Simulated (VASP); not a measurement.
# ZrPbO3 (P4/mmm) in VASP: notebook, part 2 of 2

VASP 6.6.1.

### Step 4. Single point, PBEsol (strain +0.080 along x and y, +0.000 along z)

Contents of INCAR:

```
SYSTEM = ZrPbO3
PREC = Accurate
ENCUT = 520
EDIFF = 1E-7
ISMEAR = 0
SIGMA = 0.05
LREAL = .False.
LASPH = .True.
NELM = 60
ALGO = Normal
ISIF = 2
LWAVE = .False.
LCHARG = .True.
GGA = PS
LELF = .True.
LVHAR = .True.
NBANDS = 30
```

Contents of KPOINTS:

```
Automatic mesh
0
Gamma
  6 6 6
  0 0 0
```

Contents of POSCAR:

```
ZrPbO3
1.0
    4.5456476400      0.0000000000      0.0000000000
    0.0000000000      4.5456476400      0.0000000000
    0.0000000000      0.0000000000      4.2089330000
Zr Pb O
1 1 3
Direct
    0.0000000000      0.0000000000      0.0000000000
    0.5000000000      0.5000000000      0.5000000000
    0.5000000000      0.0000000000      0.0000000000
    0.0000000000      0.0000000000      0.5000000000
    0.0000000000      0.5000000000      0.0000000000
```

Potentials or basis: VASP PAW PBE potentials, release 64 (Zr_sv, Pb_d, O).

Run with:

```sh
$ cat potpaw_PBE.64/Zr_sv/POTCAR potpaw_PBE.64/Pb_d/POTCAR potpaw_PBE.64/O/POTCAR > POTCAR
$ mpirun -np 1 vasp_std > vasp.out
```

OUTCAR:

```text
SYSTEM = ZrPbO3
   PREC = Accurate
   ENCUT = 520
   EDIFF = 1E-7
   ISMEAR = 0
   LREAL = .False.
   LASPH = .True.
   NELM = 60
   ISIF = 2
   GGA = PS

 ion  position               nearest neighbor table
   1  0.000  0.000  0.000-   4 2.10   4 2.10   5 2.27   3 2.27   5 2.27   3 2.27   2 3.84   2 3.84
                             2 3.84   2 3.84   2 3.84   2 3.84   2 3.84   2 3.84
   2  0.500  0.500  0.500-   1 3.84   1 3.84   1 3.84   1 3.84   1 3.84   1 3.84   1 3.84   1 3.84

   3  0.500  0.000  0.000-   1 2.27   1 2.27
   4  0.000  0.000  0.500-   1 2.10   1 2.10
   5  0.000  0.500  0.000-   1 2.27   1 2.27

  LATTYP: Found a simple tetragonal cell.
 ALAT       =     4.5456476400
 C/A-ratio  =     0.9259259259

  Lattice vectors:

 A1 = (   4.5456476400,   0.0000000000,   0.0000000000)
 A2 = (   0.0000000000,   4.5456476400,   0.0000000000)
 A3 = (   0.0000000000,   0.0000000000,   4.2089330000)

Analysis of symmetry for initial positions (statically):
=====================================================================
 Subroutine PRICEL returns:
 Original cell was already a primitive cell.

 Routine SETGRP: Setting up the symmetry group for a
 simple tetragonal supercell.

 Subroutine GETGRP returns: Found 16 space group operations
 (whereof 16 operations were pure point group operations)
 out of a pool of 16 trial point group operations.

The static configuration has the point symmetry D_4h.

Analysis of symmetry for dynamics (positions and initial velocities):
=====================================================================
 Subroutine PRICEL returns:
 Original cell was already a primitive cell.

 Routine SETGRP: Setting up the symmetry group for a
 simple tetragonal supercell.

 Subroutine GETGRP returns: Found 16 space group operations
 (whereof 16 operations were pure point group operations)
 out of a pool of 16 trial point group operations.

The dynamic configuration has the point symmetry D_4h.

 Subroutine INISYM returns: Found 16 space group operations
 (whereof 16 operations are pure point group operations),
 and found     1 'primitive' translations

----------------------------------------------------------------------------------------

                                     Primitive cell

  volume of cell :      86.9688

  direct lattice vectors                    reciprocal lattice vectors
     4.545647640  0.000000000  0.000000000     0.219990655  0.000000000  0.000000000
     0.000000000  4.545647640  0.000000000     0.000000000  0.219990655  0.000000000
     0.000000000  0.000000000  4.208933000     0.000000000  0.000000000  0.237589907

  length of vectors
     4.545647640  4.545647640  4.208933000     0.219990655  0.219990655  0.237589907

  position of ions in fractional coordinates (direct lattice)
     0.000000000  0.000000000  0.000000000
     0.500000000  0.500000000  0.500000000
     0.500000000  0.000000000  0.000000000
     0.000000000  0.000000000  0.500000000
     0.000000000  0.500000000  0.000000000

  ion indices of the primitive-cell ions
[... 28 lines left out ...]
 Subroutine IBZKPT returns following result:
 ===========================================

 Found     40 irreducible k-points:

 Following reciprocal coordinates:
            Coordinates               Weight
  0.000000  0.000000  0.000000      1.000000
  0.166667  0.000000  0.000000      4.000000
  0.333333  0.000000  0.000000      4.000000
  0.500000  0.000000  0.000000      2.000000
  0.166667  0.166667  0.000000      4.000000
  0.333333  0.166667  0.000000      8.000000
[... 16 lines left out ...]
  0.333333  0.000000  0.333333      8.000000
  0.500000  0.000000  0.333333      4.000000
 [... further k-points ...]
   k-points           NKPTS =     40   k-points in BZ     NKDIM =     40   number of bands    NBANDS=     30
   number of dos      NEDOS =    301   number of ions     NIONS =      5
   total plane-waves  NPLWV =  41472
   dimension x,y,z NGX =    36 NGY =   36 NGZ =   32
   dimension x,y,z NGXF=    72 NGYF=   72 NGZF=   64
   ions per type =               1   1   3
   NGX,Y,Z   is equivalent  to a cutoff of  13.17, 13.17, 12.64 a.u.
   NGXF,Y,Z  is equivalent  to a cutoff of  26.33, 26.33, 25.28 a.u.
 SYSTEM =  ZrPbO3
   PREC   = accura    normal or accurate (medium, high low for compatibility)
   ISTART =      0    job   : 0-new  1-cont  2-samecut
   ICHARG =      2    charge: 1-file 2-atom 10-const
   ISPIN  =      1    spin polarized calculation?
   LNONCOLLINEAR =      F non collinear calculations
   LSORBIT =      F    spin-orbit coupling
   LASPH  =      T    aspherical Exc in radial PAW
   ENCUT  =  520.0 eV  38.22 Ry    6.18 a.u.   8.45  8.45  7.83*2*pi/ulx,y,z
   NELM   =     60;   NELMIN=  2; NELMDL= -5     # of ELM steps
   EDIFF  = 0.1E-06   stopping-criterion for ELM
   LREAL  =      F    real-space projection
   EDIFFG = 0.1E-05   stopping-criterion for IOM
   NSW    =      0    number of steps for IOM
   IBRION =     -1    ionic relax: 0-MD 1-quasi-New 2-CG
   NFREE  =      0    steps in history (QN), initial steepest desc. (CG)
   ISIF   =      2    stress and relaxation
   ISYM   =      2    0-nonsym 1-usesym 2-fastsym
   POTIM  = 0.5000    time-step for ionic-motion
   TEBEG  =    0.0;   TEEND  =   0.0 temperature during run
   PSTRESS=    0.0 pullay stress
   NELECT =      44.0000    total number of electrons
   NUPDOWN=      -1.0000    fix difference up-down
   EMIN   =  10.00;   EMAX   =-10.00  energy-range for DOS
   EFERMI =   0.00;   METHOD = LEGACY
   ISMEAR =     0;   SIGMA  =   0.05  broadening in eV -4-tet -1-fermi 0-gaus
   EFERMI_NEDOS =   21; number of points for ismear=-14 and -15
   IALGO  =     38    algorithm
   IMIX   =      4    mixing-type and parameters
     AMIX     =   0.40;   BMIX     =  1.00
     AMIX_MAG =   1.60;   BMIX_MAG =  1.00
  volume/ion in A,a.u.               =      17.39       117.38
  Fermi-wavevector in a.u.,A,eV,Ry     =   1.304481  2.465112 23.152648  1.701672
  Thomas-Fermi vector in A             =   2.435414
   LORBIT       =      0    0 simple, 1 ext, 2 COOP (PROOUT), +10 PAW based schemes
   GGA     = PS    functional components
   LHFCALC =     F    Hartree Fock is set to
   AEXX    =    0.0000 exact exchange contribution
   IVDW    =     0    specifies the selected vdW correction
   LEPSILON=     F    determine dielectric tensor
   LRPA    =     F    only Hartree local field effects (RPA)
 non-spin polarized calculation
 Gauss-broadening in eV      SIGMA  =   0.05
  energy-cutoff  :      520.00
  volume of cell :       86.97
 maximum number of plane-waves:      2358
 NGX is ok and might be reduce to    36
   NGX = 17   NGY = 17   NGZ = 15

 number of electron      44.0000005 magnetization

 Free energy of the ion-electron system (eV)
  ---------------------------------------------------
  ext. energy  EPLUGINS =         0.00000000
  ---------------------------------------------------
  free energy    TOTEN  =       -39.71608222 eV

  energy without entropy =      -39.71608222  energy(sigma->0) =      -39.71608222

 E-fermi :   3.9866     XC(G=0): -10.2567

 val. band max:        3.6621838326   @ k =   0.5000   0.0000   0.5000
 cond. band min:       5.1199371722   @ k =   0.0000   0.0000   0.5000
 fundamental gap:      1.4577533396
 Fermi energy:         3.9865987106

 k-point     1 :       0.0000    0.0000    0.0000
  band No.  band energies     occupation
      1     -44.3145      2.00000
      2     -22.3474      2.00000
      3     -22.3203      2.00000
      4     -22.3203      2.00000
      5     -12.7248      2.00000
      6     -12.6814      2.00000
[... 781 lines left out ...]
     29       9.6841      0.00000
     30      12.9740      0.00000

 [... further k-points ...]

------------------------ aborting loop because EDIFF is reached ----------------------------------------

  FORCE on cell =-STRESS in cart. coord.  units (eV):
  Direction    XX          YY          ZZ          XY          YZ          ZX
  --------------------------------------------------------------------------------------
  -------------------------------------------------------------------------------------
  Total      -12.7373081    -12.7373081     -8.5813641      0.0000000     -0.0000000     -0.0000000
  in kB     -234.6522320   -234.6522320   -158.0896229      0.0000000     -0.0000000     -0.0000000
  external PRESSURE =    -209.1313623 kB  Pullay stress =       0.0000000 kB

 VOLUME and BASIS-vectors are now :
 -----------------------------------------------------------------------------
  energy-cutoff  :      520.00
  volume of cell :       86.97
      direct lattice vectors                 reciprocal lattice vectors
     4.545647640  0.000000000  0.000000000     0.219990655  0.000000000  0.000000000
     0.000000000  4.545647640  0.000000000     0.000000000  0.219990655  0.000000000
     0.000000000  0.000000000  4.208933000     0.000000000  0.000000000  0.237589907

 POSITION                                       TOTAL-FORCE (eV/Angst)
 -----------------------------------------------------------------------------------
      0.00000      0.00000      0.00000         0.000000      0.000000      0.000000
      2.27282      2.27282      2.10447         0.000000      0.000000      0.000000
      2.27282      0.00000      0.00000         0.000000      0.000000      0.000000
      0.00000      0.00000      2.10447         0.000000      0.000000      0.000000
      0.00000      2.27282      0.00000         0.000000      0.000000      0.000000
 -----------------------------------------------------------------------------------
    total drift:                                0.000000      0.000000     -0.000000

  FREE ENERGIE OF THE ION-ELECTRON SYSTEM (eV)
  ---------------------------------------------------
  free  energy   TOTEN  =       -39.7160822221 eV

  energy  without entropy=      -39.7160822221  energy(sigma->0) =      -39.71608222
```

stdout:

```text
POSCAR found type information on POSCAR ZrPbO
 POSCAR found :  3 types and       5 ions
 scaLAPACK will be used
 -----------------------------------------------------------------------------
|                                                                             |
|                                                                             |
|     You enforced a specific xc type in the INCAR file but a different       |
|     I HOPE YOU KNOW WHAT YOU ARE DOING!                                     |
|                                                                             |
 -----------------------------------------------------------------------------

 LDA part: xc-table for (Slater+PW92), standard interpolation
 POSCAR, INCAR and KPOINTS ok, starting setup
 FFT: planning ... GRIDC
 FFT: planning ... GRID_SOFT
 FFT: planning ... GRID
 WAVECAR not read
 entering main loop
```

Run time: 59 s. Hardware: 1 thread of AMD EPYC 9R45 (Zen 5), shared host; peak memory 0.22 GiB.

What came out:

```yaml
Free_energy: -39.7161 eV
Pressure: -20.9 GPa
Band_gap_on_the_k_mesh: 1.46 eV, indirect (least direct gap 1.76 eV)
```

Levels at points of the mesh, in eV from the valence-band top:
```
           k point  band 20  band 21  band 22  band 23  band 24  band 25
(0.00, 0.00, 0.00)    -0.63    -0.63    -0.58     2.93     3.09     3.09
(0.50, 0.00, 0.00)    -0.62    -0.50    -0.47     1.86     3.12     3.89
(0.50, 0.50, 0.00)    -1.40    -1.04    -0.12     3.25     3.25     3.90
(0.00, 0.00, 0.50)    -0.60    -0.60    -0.30     1.46     3.02     3.99
(0.50, 0.00, 0.50)    -1.58    -1.19     0.00     3.35     3.37     3.76
(0.50, 0.50, 0.50)    -0.13    -0.08    -0.08     4.34     4.52     4.52
```

Caveat: the cell differs from its parent crystal (strain +0.080 along x and y, +0.000 along z); the PAW data sets were made with another functional, which shifts forces and pressure a little; spin-orbit coupling is left out, which moves the levels of the heavy elements.

### Step 5. Summary

| cell | gap on the mesh (eV) | pressure (GPa) |
| --- | --- | --- |
| a = 4.209, b = 4.209, c = 4.546 Å, 5 atoms | 1.72 | -14.9 |
| a = 4.546, b = 4.546, c = 4.041 Å, 5 atoms | 1.36 | -16.5 |
| a = 4.546, b = 4.546, c = 4.209 Å, 5 atoms | 1.46 | -20.9 |

Alike in all rows: task single point; level PBEsol; potentials or basis VASP PAW PBE potentials, release 64 (Zr_sv, Pb_d, O); no spin polarisation; k mesh 6 × 6 × 6; cutoff (eV) 520; smearing gaussian 0.05 eV.

Caveats: the PAW data sets were made with another functional, which shifts forces and pressure a little; spin-orbit coupling is left out, which moves the levels of the heavy elements.

Total energies depend on the potentials used, so only differences within one code and one set of settings carry meaning.
